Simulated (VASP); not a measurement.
# TaO3 (Pm-3m) in VASP: notebook

Runs on TaO3. Level: PBEsol. Tasks: single point.

Program: VASP 6.6.1. These are calculated values, not measurements. Logs are shortened: lines on timing, memory, paths and dates and some standing lists are left out, and cuts for length are marked.

## Step 1: The cell of the first run

Symmetry: Pm-3m, No. 221, cubic system. Conventional cell: a = 3.758 Å, b = 3.758 Å, c = 3.758 Å, α = 90.00°, β = 90.00°, γ = 90.00°. Ta (site symmetry m-3m) has 6 O at 1.88 Å within 2.5 Å. Within 2.5 Å of O (site symmetry 4/mmm) lie 2 Ta at 1.88 Å.

## Step 2: Single point, PBEsol, collinear spin, ferromagnetic start (13.27 Å³/atom)

File INCAR:

```
SYSTEM = TaO3
PREC = Accurate ; ENCUT = 520
EDIFF = 1E-6 ; ISMEAR = 0
SIGMA = 0.15 ; LREAL = .False.
LASPH = .True. ; NELM = 150
ALGO = Normal ; ISIF = 2
LWAVE = .False. ; LCHARG = .False.
ISPIN = 2 ; MAGMOM = 0 0.19 0.19 0.19
LORBIT = 11 ; LMAXMIX = 4
GGA = PS ; NBANDS = 26
```

File KPOINTS:

```
Automatic mesh
0
Gamma
  12 12 12
  0 0 0
```

File POSCAR:

```
TaO3
1.0
    3.7584579462      0.0000000000      0.0000000000
    0.0000000000      3.7584579462      0.0000000000
    0.0000000000      0.0000000000      3.7584579462
Ta O
1 3
Direct
    0.5000000000      0.5000000000      0.5000000000
    0.0000000000      0.5000000000      0.5000000000
    0.5000000000      0.5000000000      0.0000000000
    0.5000000000      0.0000000000      0.5000000000
```

Potentials or basis: VASP PAW PBE potentials, release 64 (Ta_pv, O).

The run is started by

```
> cat potpaw_PBE.64/Ta_pv/POTCAR potpaw_PBE.64/O/POTCAR > POTCAR
> mpirun -np 1 vasp_std > vasp.out
```

OUTCAR:

```text
SYSTEM = TaO3
   PREC = Accurate
   ENCUT = 520
   EDIFF = 1E-6
   ISMEAR = 0
   LREAL = .False.
   LASPH = .True.
   NELM = 150
   ISIF = 2
   ISPIN = 2
   LORBIT = 11
   GGA = PS

 ion  position               nearest neighbor table
   1  0.500  0.500  0.500-   2 1.88   3 1.88   4 1.88   3 1.88   4 1.88   2 1.88
   2  0.000  0.500  0.500-   1 1.88   1 1.88
   3  0.500  0.500  0.000-   1 1.88   1 1.88
   4  0.500  0.000  0.500-   1 1.88   1 1.88

  LATTYP: Found a simple cubic cell.
 ALAT       =     3.7584579462

  Lattice vectors:

 A1 = (   3.7584579462,   0.0000000000,   0.0000000000)
 A2 = (   0.0000000000,   3.7584579462,   0.0000000000)
 A3 = (   0.0000000000,   0.0000000000,   3.7584579462)

Analysis of symmetry for initial positions (statically):
=====================================================================
 Subroutine PRICEL returns:
 Original cell was already a primitive cell.

 Routine SETGRP: Setting up the symmetry group for a
 simple cubic supercell.

 Subroutine GETGRP returns: Found 48 space group operations
 (whereof 48 operations were pure point group operations)
 out of a pool of 48 trial point group operations.

The static configuration has the point symmetry O_h .

Analysis of symmetry for dynamics (positions and initial velocities):
=====================================================================
 Subroutine PRICEL returns:
 Original cell was already a primitive cell.

 Routine SETGRP: Setting up the symmetry group for a
 simple cubic supercell.

 Subroutine GETGRP returns: Found 48 space group operations
 (whereof 48 operations were pure point group operations)
 out of a pool of 48 trial point group operations.

The dynamic configuration has the point symmetry O_h .

Analysis of structural, dynamic, and magnetic symmetry:
=====================================================================
 Subroutine PRICEL returns:
 Original cell was already a primitive cell.

 Routine SETGRP: Setting up the symmetry group for a
 simple cubic supercell.

 Subroutine GETGRP returns: Found 48 space group operations
 (whereof 48 operations were pure point group operations)
 out of a pool of 48 trial point group operations.

The overall configuration has the point symmetry O_h .

 Subroutine INISYM returns: Found 48 space group operations
 (whereof 48 operations are pure point group operations),
 and found     1 'primitive' translations

----------------------------------------------------------------------------------------

                                     Primitive cell

  volume of cell :      53.0920
[... 123 lines left out ...]
   LRPA    =     F    only Hartree local field effects (RPA)
 spin polarized calculation
 Gauss-broadening in eV      SIGMA  =   0.15
  energy-cutoff  :      520.00
  volume of cell :       53.09
 maximum number of plane-waves:      1472
 NGX is ok and might be reduce to    28
   NGX = 13   NGY = 13   NGZ = 13

 number of electron      28.9999978 magnetization       0.0005620

 Free energy of the ion-electron system (eV)
  ---------------------------------------------------
  ext. energy  EPLUGINS =         0.00000000
  ---------------------------------------------------
  free energy    TOTEN  =       -36.43955362 eV

  energy without entropy =      -36.41563312  energy(sigma->0) =      -36.42759337

 E-fermi :  -0.1128     XC(G=0): -10.0104

 val. band max:       -0.1366843651   @ k =   0.5000   0.2500   0.2500
 cond. band min:      -0.1064207453   @ k =   0.4167   0.3333   0.3333
 fundamental gap:      0.0302636198
 Fermi energy:        -0.1128230242

 spin component 1

 k-point     1 :       0.0000    0.0000    0.0000
  band No.  band energies     occupation
      1     -32.9763      1.00000
      2     -32.9763      1.00000
      3     -32.9763      1.00000
      4     -17.9056      1.00000
      5     -17.1437      1.00000
      6     -17.1437      1.00000
[... 685 lines left out ...]
     25      15.6107      0.00000
     26      17.4419      0.00000

 [... further k-points ...]

 spin component 2

 k-point     1 :       0.0000    0.0000    0.0000
  band No.  band energies     occupation
      1     -32.9763      1.00000
      2     -32.9763      1.00000
      3     -32.9763      1.00000
      4     -17.9053      1.00000
      5     -17.1434      1.00000
      6     -17.1434      1.00000
[... 685 lines left out ...]
     25      15.6106      0.00000
     26      17.4419      0.00000

 [... further k-points ...]

------------------------ aborting loop because EDIFF is reached ----------------------------------------

  FORCE on cell =-STRESS in cart. coord.  units (eV):
  Direction    XX          YY          ZZ          XY          YZ          ZX
  --------------------------------------------------------------------------------------
  -------------------------------------------------------------------------------------
  Total       11.5582310     11.5582310     11.5582310     -0.0000000     -0.0000000      0.0000000
  in kB      348.7971015    348.7971015    348.7971015     -0.0000000     -0.0000000      0.0000000
  external PRESSURE =     348.7971015 kB  Pullay stress =       0.0000000 kB

 VOLUME and BASIS-vectors are now :
 -----------------------------------------------------------------------------
  energy-cutoff  :      520.00
  volume of cell :       53.09
      direct lattice vectors                 reciprocal lattice vectors
     3.758457946  0.000000000  0.000000000     0.266066566  0.000000000  0.000000000
     0.000000000  3.758457946  0.000000000     0.000000000  0.266066566  0.000000000
     0.000000000  0.000000000  3.758457946     0.000000000  0.000000000  0.266066566

 POSITION                                       TOTAL-FORCE (eV/Angst)
 -----------------------------------------------------------------------------------
      1.87923      1.87923      1.87923         0.000000      0.000000      0.000000
      0.00000      1.87923      1.87923         0.000000      0.000000      0.000000
      1.87923      1.87923      0.00000         0.000000      0.000000      0.000000
      1.87923      0.00000      1.87923         0.000000      0.000000      0.000000
 -----------------------------------------------------------------------------------
    total drift:                                0.000000      0.000000      0.000000

  FREE ENERGIE OF THE ION-ELECTRON SYSTEM (eV)
  ---------------------------------------------------
  free  energy   TOTEN  =       -36.4395536151 eV

  energy  without entropy=      -36.4156331249  energy(sigma->0) =      -36.42759337

 total charge

# of ion       s       p       d       tot
------------------------------------------
    1        0.420   6.526   2.352   9.298
    2        1.587   3.495   0.000   5.082
    3        1.587   3.495   0.000   5.082
    4        1.587   3.495   0.000   5.082
--------------------------------------------------
tot          5.181  17.010   2.352  24.542

 magnetization (x)

# of ion       s       p       d       tot
------------------------------------------
    1       -0.000  -0.000  -0.000  -0.000
    2       -0.000   0.000   0.000   0.000
    3       -0.000   0.000   0.000   0.000
    4       -0.000   0.000   0.000   0.000
--------------------------------------------------
tot         -0.000   0.000  -0.000   0.000
```

stdout:

```text
POSCAR found type information on POSCAR TaO
 POSCAR found :  2 types and       4 ions
 scaLAPACK will be used
 -----------------------------------------------------------------------------
|                                                                             |
|                                                                             |
|     You enforced a specific xc type in the INCAR file but a different       |
|     I HOPE YOU KNOW WHAT YOU ARE DOING!                                     |
|                                                                             |
 -----------------------------------------------------------------------------

 LDA part: xc-table for (Slater+PW92), standard interpolation
 POSCAR, INCAR and KPOINTS ok, starting setup
 FFT: planning ... GRIDC
 FFT: planning ... GRID_SOFT
 FFT: planning ... GRID
 WAVECAR not read
 entering main loop
```

Run time: 2.4 min. Hardware: 1 thread of Intel Xeon Platinum 8488C (Sapphire Rapids), shared host; peak memory 0.29 GiB.

Results:

| Item | Value |
| --- | --- |
| Free energy | -36.4396 eV |
| Pressure | 34.9 GPa |
| Net moment | 0.00 μB per cell |
| Valence electrons inside the program's atomic spheres | Ta 9.30; O 5.08 |

Caveat: the pressure is far from zero, so the cell isn’t at rest at this level; the potentials were made for another functional, which shifts forces and pressure; spin-orbit coupling is left out, which moves the levels of the heavy elements.

## Step 3: Single point, PBEsol, collinear spin, ferromagnetic start (14.18 Å³/atom)

This run uses another cell than the first one, of 14.18 Å³/atom.

File INCAR:

```
ALGO = Normal
EDIFF = 1E-6
ENCUT = 520
GGA = PS
ISIF = 2
ISMEAR = 0
ISPIN = 2
LASPH = T
LCHARG = F
LMAXMIX = 4
LORBIT = 11
LREAL = F
LWAVE = F
MAGMOM = 0 0.19 0.19 0.19
NBANDS = 26
NELM = 150
PREC = Accurate
SIGMA = 0.15
```

File KPOINTS:

```
k-points
0
Gamma
  12 12 12
```

File POSCAR:

```
TaO3
1.0
    3.8419181678      0.0000000000      0.0000000000
    0.0000000000      3.8419181678      0.0000000000
    0.0000000000      0.0000000000      3.8419181678
Ta O
1 3
Direct
    0.5000000000      0.5000000000      0.5000000000
    0.0000000000      0.5000000000      0.5000000000
    0.5000000000      0.5000000000      0.0000000000
    0.5000000000      0.0000000000      0.5000000000
```

Potentials or basis: VASP PAW PBE potentials, release 64 (Ta_pv, O).

The run is started by

```
> cat potpaw_PBE.64/Ta_pv/POTCAR potpaw_PBE.64/O/POTCAR > POTCAR
> mpirun -np 1 vasp_std > vasp.out
```

It took 3.6 min on 1 thread of Intel Xeon Platinum 8488C (Sapphire Rapids), shared host; peak memory 0.31 GiB.

It converged, with:

- Free energy: -36.9953 eV
- Pressure: 15.0 GPa
- Net moment: 0.00 μB per cell
- Valence electrons inside the program's atomic spheres: Ta 9.06; O 5.04

Levels at points of the mesh, in eV from the Fermi level:
Spin up:
| k point | band 13 | band 14 | band 15 | band 16 | band 17 | band 18 |
| --- | --- | --- | --- | --- | --- | --- |
| (0.00, 0.00, 0.00) | -0.32 | -0.32 | -0.32 | 3.22 | 3.22 | 3.22 |
| (0.50, 0.00, 0.00) | -0.99 | -0.41 | -0.41 | 3.30 | 6.25 | 6.25 |
| (0.50, 0.50, 0.00) | -1.39 | -1.06 | 0.40 | 6.30 | 6.30 | 7.95 |
| (0.50, 0.50, 0.50) | 0.41 | 0.41 | 0.41 | 7.99 | 7.99 | 7.99 |
Spin down:
```
           k point  band 11  band 12  band 13  band 14  band 15  band 16  band 17  band 18  band 19  band 20
(0.00, 0.00, 0.00)    -0.70    -0.70    -0.32    -0.32    -0.32     3.22     3.22     3.22     7.12     8.58
(0.50, 0.00, 0.00)    -1.67    -1.67    -0.99    -0.41    -0.41     3.30     6.25     6.25     8.61     9.92
(0.50, 0.50, 0.00)    -2.45    -1.39    -1.39    -1.06     0.40     6.30     6.30     7.95     9.83    11.11
(0.50, 0.50, 0.50)    -4.37    -4.37     0.41     0.41     0.41     7.99     7.99     7.99     9.55    14.57
```

Caveat: the pressure is far from zero, so the cell isn’t at rest at this level; the potentials were made for another functional, which shifts forces and pressure; spin-orbit coupling is left out, which moves the levels of the heavy elements.
